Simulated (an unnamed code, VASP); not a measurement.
## CuO (Tenorite) in two plane-wave programs

Aim: how closely do two programs agree when they are given the same cell, functional and k mesh?

Calculated with the unnamed code; plane waves, with VASP 6.6.1 beside it; relaxation of cell and atoms at LDA.

## 1. The structure

It takes space group C2/c (No. 15, monoclinic). The conventional cell has a = 4.684 Å, b = 3.423 Å, c = 5.129 Å, α = 90.00°, β = 99.54°, γ = 90.00°. Nearest to Cu lie 4 O at 1.95 to 1.96 Å. Nearest to O lie 4 Cu at 1.95 to 1.96 Å. Farther neighbours and most contacts between anions are not listed.

Coordinates:

```
Cu O
1.0
     2.34185   -1.71130    0.00000
     2.34185    1.71130    0.00000
    -0.85003    0.00000    5.05787
Cu O
2 2
Direct
  0.00000 0.50000 0.00000
  0.50000 0.00000 0.50000
  0.58160 0.41840 0.25000
  0.41840 0.58160 0.75000
```

## 2. VASP: relaxation of cell and atoms, LDA

The relaxed volume is the usual yardstick between codes: its relative difference is about their pressure difference at one cell divided by the bulk modulus.

Lines of VASP's logs that name or quote its potential files are left out.

INCAR

```
SYSTEM = CuO
PREC = Accurate
ENCUT = 560
EDIFF = 1E-06
NELM = 100
ISMEAR = -1
SIGMA = 0.05
LREAL = .FALSE.
ALGO = Normal
GGA = CA
NBANDS = 23
LORBIT = 11
LWAVE = .FALSE.
LCHARG = .FALSE.
KPAR = 4
IBRION = 2
NSW = 60
ISIF = 3
EDIFFG = -0.01
```

POSCAR

```
CuO
1.0
    2.3418500000     -1.7113000000      0.0000000000
    2.3418500000      1.7113000000      0.0000000000
   -0.8500274268      0.0000000000      5.0578693947
Cu O
2 2
Direct
    0.0000000000      0.5000000000      0.0000000000
    0.5000000000      0.0000000000      0.5000000000
    0.5816000000      0.4184000000      0.2500000000
    0.4184000000      0.5816000000      0.7500000000
```

KPOINTS

```
Automatic mesh
0
Gamma
8 8 5
0 0 0
```

Potentials, in the order of the species: Cu and O (PBE family, release 64).

The run is started by

```bash
mpirun -np 4 vasp_std
```

Numbers of over 12 decimals in the logs are rounded to 6 here.

Output:

```text
[banner, memory and clock lines left out]
running    4 mpi-ranks, on    1 nodes
 distrk:  each k-point on    1 cores,    4 groups
 distr:  one band on    1 cores,    1 groups

 POSCAR found type information on POSCAR CuO
 POSCAR found :  2 types and       4 ions
|                                                                             |
|               ----> ADVICE to this user running VASP <----                  |
|                                                                             |
|     You enforced a specific xc type in the INCAR file but a different       |
|     [... a line on the potential file left out ...]
|     I HOPE YOU KNOW WHAT YOU ARE DOING!                                     |
|                                                                             |

 LDA part: xc-table for (Slater(with rela. corr.)+CA(PZ))
 , standard interpolation
 POSCAR, INCAR and KPOINTS ok, starting setup
 FFT: planning ... GRIDC
 FFT: planning ... GRID_SOFT
 FFT: planning ... GRID
 WAVECAR not read
 entering main loop
       N       E                     dE             d eps       ncg     rms          rms(c)
DAV:   1     0.300496372954E+03    0.30050E+03   -0.17613E+04  4518   0.248E+03
DAV:   2     0.101815624814E+02   -0.29031E+03   -0.27093E+03  4383   0.427E+02
DAV:   3    -0.280632070823E+02   -0.38245E+02   -0.36165E+02  5664   0.173E+02
DAV:   4    -0.293581054759E+02   -0.12949E+01   -0.12905E+01  5115   0.336E+01
DAV:   5    -0.293800029382E+02   -0.21897E-01   -0.21892E-01  5621   0.381E+00    0.177E+01
DAV:   6    -0.271110022186E+02    0.22690E+01   -0.47100E+01  6213   0.176E+02    0.138E+01
DAV:   7    -0.231691604105E+02    0.39418E+01   -0.11540E+01  5125   0.128E+02    0.263E+00
DAV:   8    -0.233093347785E+02   -0.14017E+00   -0.20321E+00  4481   0.102E+01    0.169E+00
DAV:   9    -0.232581902361E+02    0.51145E-01   -0.77770E-02  6866   0.664E+00    0.457E-01
DAV:  10    -0.232551163448E+02    0.30739E-02   -0.14782E-02  5818   0.154E+00    0.386E-01
DAV:  11    -0.232532011020E+02    0.19152E-02   -0.68429E-03  6525   0.770E-01    0.783E-02
DAV:  12    -0.232532253837E+02   -0.24282E-04   -0.44573E-04  5949   0.294E-01    0.576E-02
DAV:  13    -0.232531849773E+02    0.40406E-04   -0.13041E-04  6886   0.128E-01    0.407E-03
DAV:  14    -0.232531854234E+02   -0.44611E-06   -0.80473E-06  4537   0.291E-02
   1 F= -.23253185E+02 E0= -.23244387E+02  d E =-.232532E+02
[... from here on, the cycles between the ionic steps are left out ...]
   2 F= -.23276554E+02 E0= -.23268057E+02  d E =-.233683E-01
   3 F= -.23311740E+02 E0= -.23303139E+02  d E =-.585547E-01
  29 F= -.23409694E+02 E0= -.23400478E+02  d E =-.183851E-02
  30 F= -.23410007E+02 E0= -.23400723E+02  d E =-.215179E-02
  31 F= -.23410122E+02 E0= -.23400863E+02  d E =-.226696E-02
  32 F= -.23411157E+02 E0= -.23401903E+02  d E =-.103490E-02
  33 F= -.23413595E+02 E0= -.23404359E+02  d E =-.347229E-02
  34 F= -.23415772E+02 E0= -.23406609E+02  d E =-.564949E-02
  35 F= -.23415813E+02 E0= -.23406663E+02  d E =-.569100E-02
  36 F= -.23416201E+02 E0= -.23407088E+02  d E =-.388073E-03
  37 F= -.23416200E+02 E0= -.23407085E+02  d E =-.386490E-03
  38 F= -.23416201E+02 E0= -.23407087E+02  d E =-.387601E-03
 curvature:  -0.81 expect dE=-0.300E-03 dE for cont linesearch -0.274E-06
 trial: gam= 0.41672 g(F)=  0.391E-04 g(S)=  0.332E-03 ort = 0.327E-04 (trialstep = 0.969E+00)
 search vector abs. value=  0.945E-03
 bond charge predicted
       N       E                     dE             d eps       ncg     rms          rms(c)
DAV:   1    -0.234186513508E+02   -0.24496E-02   -0.10315E-01  6320   0.315E+00    0.349E-01
DAV:   2    -0.234171193670E+02    0.15320E-02   -0.42988E-03  5980   0.177E+00    0.189E-01
DAV:   3    -0.234166082137E+02    0.51115E-03   -0.13024E-03  5965   0.127E+00    0.120E-01
DAV:   4    -0.234163431176E+02    0.26510E-03   -0.52421E-04  6170   0.698E-01    0.151E-02
DAV:   5    -0.234163480812E+02   -0.49636E-05   -0.10052E-04  5374   0.104E-01    0.869E-03
DAV:   6    -0.234163472498E+02    0.83137E-06   -0.26863E-06  4355   0.416E-02
  39 F= -.23416347E+02 E0= -.23407262E+02  d E =-.146303E-03
 trial-energy change:   -0.000146  1 .order   -0.000173   -0.000373    0.000027
 step:   0.8670(harm=  0.9034)  dis= 0.00088  next Energy=   -23.416349 (dE=-0.148E-03)
 reached required accuracy - stopping structural energy minimisation
```

OUTCAR, selected parts (step 2):

```text
ion  position               nearest neighbor table
   1  0.000  0.500  0.000-   3 1.95   4 1.95   4 1.96   3 1.96
   2  0.500  0.000  0.500-   4 1.95   3 1.95   4 1.96   3 1.96
   3  0.582  0.418  0.250-   2 1.95   1 1.95   2 1.96   1 1.96
   4  0.418  0.582  0.750-   1 1.95   2 1.95   2 1.96   1 1.96

  LATTYP: Found a base centered monoclinic cell.
 ALAT       =     4.6837000000
 B/A-ratio  =     0.7307470589
 C/A-ratio  =     1.0950317057
 COS(beta)  =    -0.1657361228

 Subroutine GETGRP returns: Found  4 space group operations
 (whereof  2 operations were pure point group operations)

The static configuration has the point symmetry S_2 .
 The point group associated with its full space group is C_2h.

 Found     93 irreducible k-points:

   k-points           NKPTS =     93   k-points in BZ     NKDIM =     93   number of bands    NBANDS=     23

   dimension x,y,z NGX =    24 NGY =   24 NGZ =   40
   dimension x,y,z NGXF=    48 NGYF=   48 NGZF=   80

   ENCUT  =  560.0 eV  41.16 Ry    6.42 a.u.   5.60  5.60  9.90*2*pi/ulx,y,z

   NELECT =      34.0000    total number of electrons

 k-points in reciprocal lattice and weights: Automatic mesh
   0.00000000  0.00000000  0.00000000       0.003
   0.12500000 -0.00000000  0.00000000       0.013
   0.25000000 -0.00000000  0.00000000       0.013
   0.37500000 -0.00000000  0.00000000       0.013
   0.50000000 -0.00000000  0.00000000       0.006
   0.12500000  0.12500000 -0.00000000       0.006
   0.25000000  0.12500000  0.00000000       0.013
   0.37500000  0.12500000  0.00000000       0.013
   0.50000000  0.12500000  0.00000000       0.013
[...]
-0.12500000 -0.25000000  0.40000000       0.013
  -0.12500000 -0.12500000  0.40000000       0.006

 average (electrostatic) potential at core
       1 -65.5656       2 -65.5656       3 -70.5017       4 -70.5017

 E-fermi :   5.3877

 k-point     1 :       0.0000    0.0000    0.0000
  band No.  band energies     occupation
    ...
     12       2.7361      2.00000
     13       2.8010      2.00000
     14       2.8039      2.00000
     15       2.8857      2.00000
     16       3.3150      2.00000
     17       6.0163      0.00001
     18       6.2111      0.00000
     19       7.0515      0.00000
     20      11.5678      0.00000
     21      12.9471      0.00000
    ...

 k-point     2 :       0.1250   -0.0000    0.0000
  band No.  band energies     occupation
    ...
     12       2.7614      2.00000
     13       2.7862      2.00000
     14       3.0012      2.00000
     15       3.0400      2.00000
     16       3.3635      2.00000
     17       5.8251      0.00032
     18       6.1122      0.00000
     19       7.5546      0.00000
     20      12.1569      0.00000
     21      12.4555      0.00000
    ...

 k-point     3 :       0.2500   -0.0000    0.0000
  band No.  band energies     occupation
    ...
     12       2.6898      2.00000
     13       2.7585      2.00000
     14       3.2577      2.00000
     15       3.3337      2.00000
     16       3.4351      2.00000
     17       5.5514      0.07298
     18       6.0058      0.00001
     19       8.6265      0.00000
     20      11.1942      0.00000
     21      13.5320      0.00000
    ...

  Total       -0.0370239      0.0096133     -0.0146907      0.0000000      0.0000000     -0.0206949
  in kB       -1.4422629      0.3744874     -0.5722748      0.0000000      0.0000000     -0.8061678
  external PRESSURE =      -0.5466834 kB  Pullay stress =       0.0000000 kB

  energy-cutoff  :      560.00
  volume of cell :       41.13
      direct lattice vectors                 reciprocal lattice vectors
     2.087470026 -1.939490058  0.157416777     0.238114700 -0.257799723  0.018693696
     2.087470026  1.939490058  0.157416777     0.238114700  0.257799723  0.018693696
    -0.396420166  0.000000000  5.049481279    -0.014846376  0.000000000  0.196874598

 POSITION                                       TOTAL-FORCE (eV/Angst)
 -----------------------------------------------------------------------------------
      1.04374      0.96975      0.07871         0.000000     -0.000000      0.000000
      0.84552     -0.96975      2.60345         0.000000     -0.000000      0.000000
      1.98836     -0.00431      1.41979         0.000000      0.006156      0.000000
      1.79015      0.00431      3.94453        -0.000000     -0.006156     -0.000000
 -----------------------------------------------------------------------------------
    total drift:                                0.000000      0.000000     -0.000000

  FREE ENERGIE OF THE ION-ELECTRON SYSTEM (eV)
  ---------------------------------------------------
  free  energy   TOTEN  =       -23.4163472498 eV

  energy  without entropy=      -23.3981765668  energy(sigma->0) =      -23.40726191

 reached required accuracy - stopping structural energy minimisation

 total charge
# of ion       s       p       d       tot
------------------------------------------
    1        0.427   0.456   9.148  10.031
    2        0.427   0.456   9.148  10.031
    3        1.565   3.390   0.000   4.955
    4        1.565   3.390   0.000   4.955
--------------------------------------------------
tot          3.985   7.692  18.295  29.972

[... 3 further parts left out ...]
```

This run has no spin polarisation, although Cu can carry a moment. The PAW data sets were made with PBE, though LDA sets exist; this is a small mismatch. Oxides and halides of Cu are often magnetic insulators, and a metal at this level, without U or exact exchange, may be an artefact. The run keeps the 4 symmetry operations of its start, so it cannot find a distortion of lower symmetry.

[end of part 1 of 2]

[Lines on the potential files, build, host, timing and source positions are cut from VASP's logs without a mark.]

[Logs are printed without paths, hosts, clocks, repeated set-up lines and the standing remarks that a program may print on its own settings, such as how far it seeks lower states.]

[Hosts, paths, dates, database ids (printed as entryN), source tags and the programs' standing remarks are cut or masked in the printed files.]
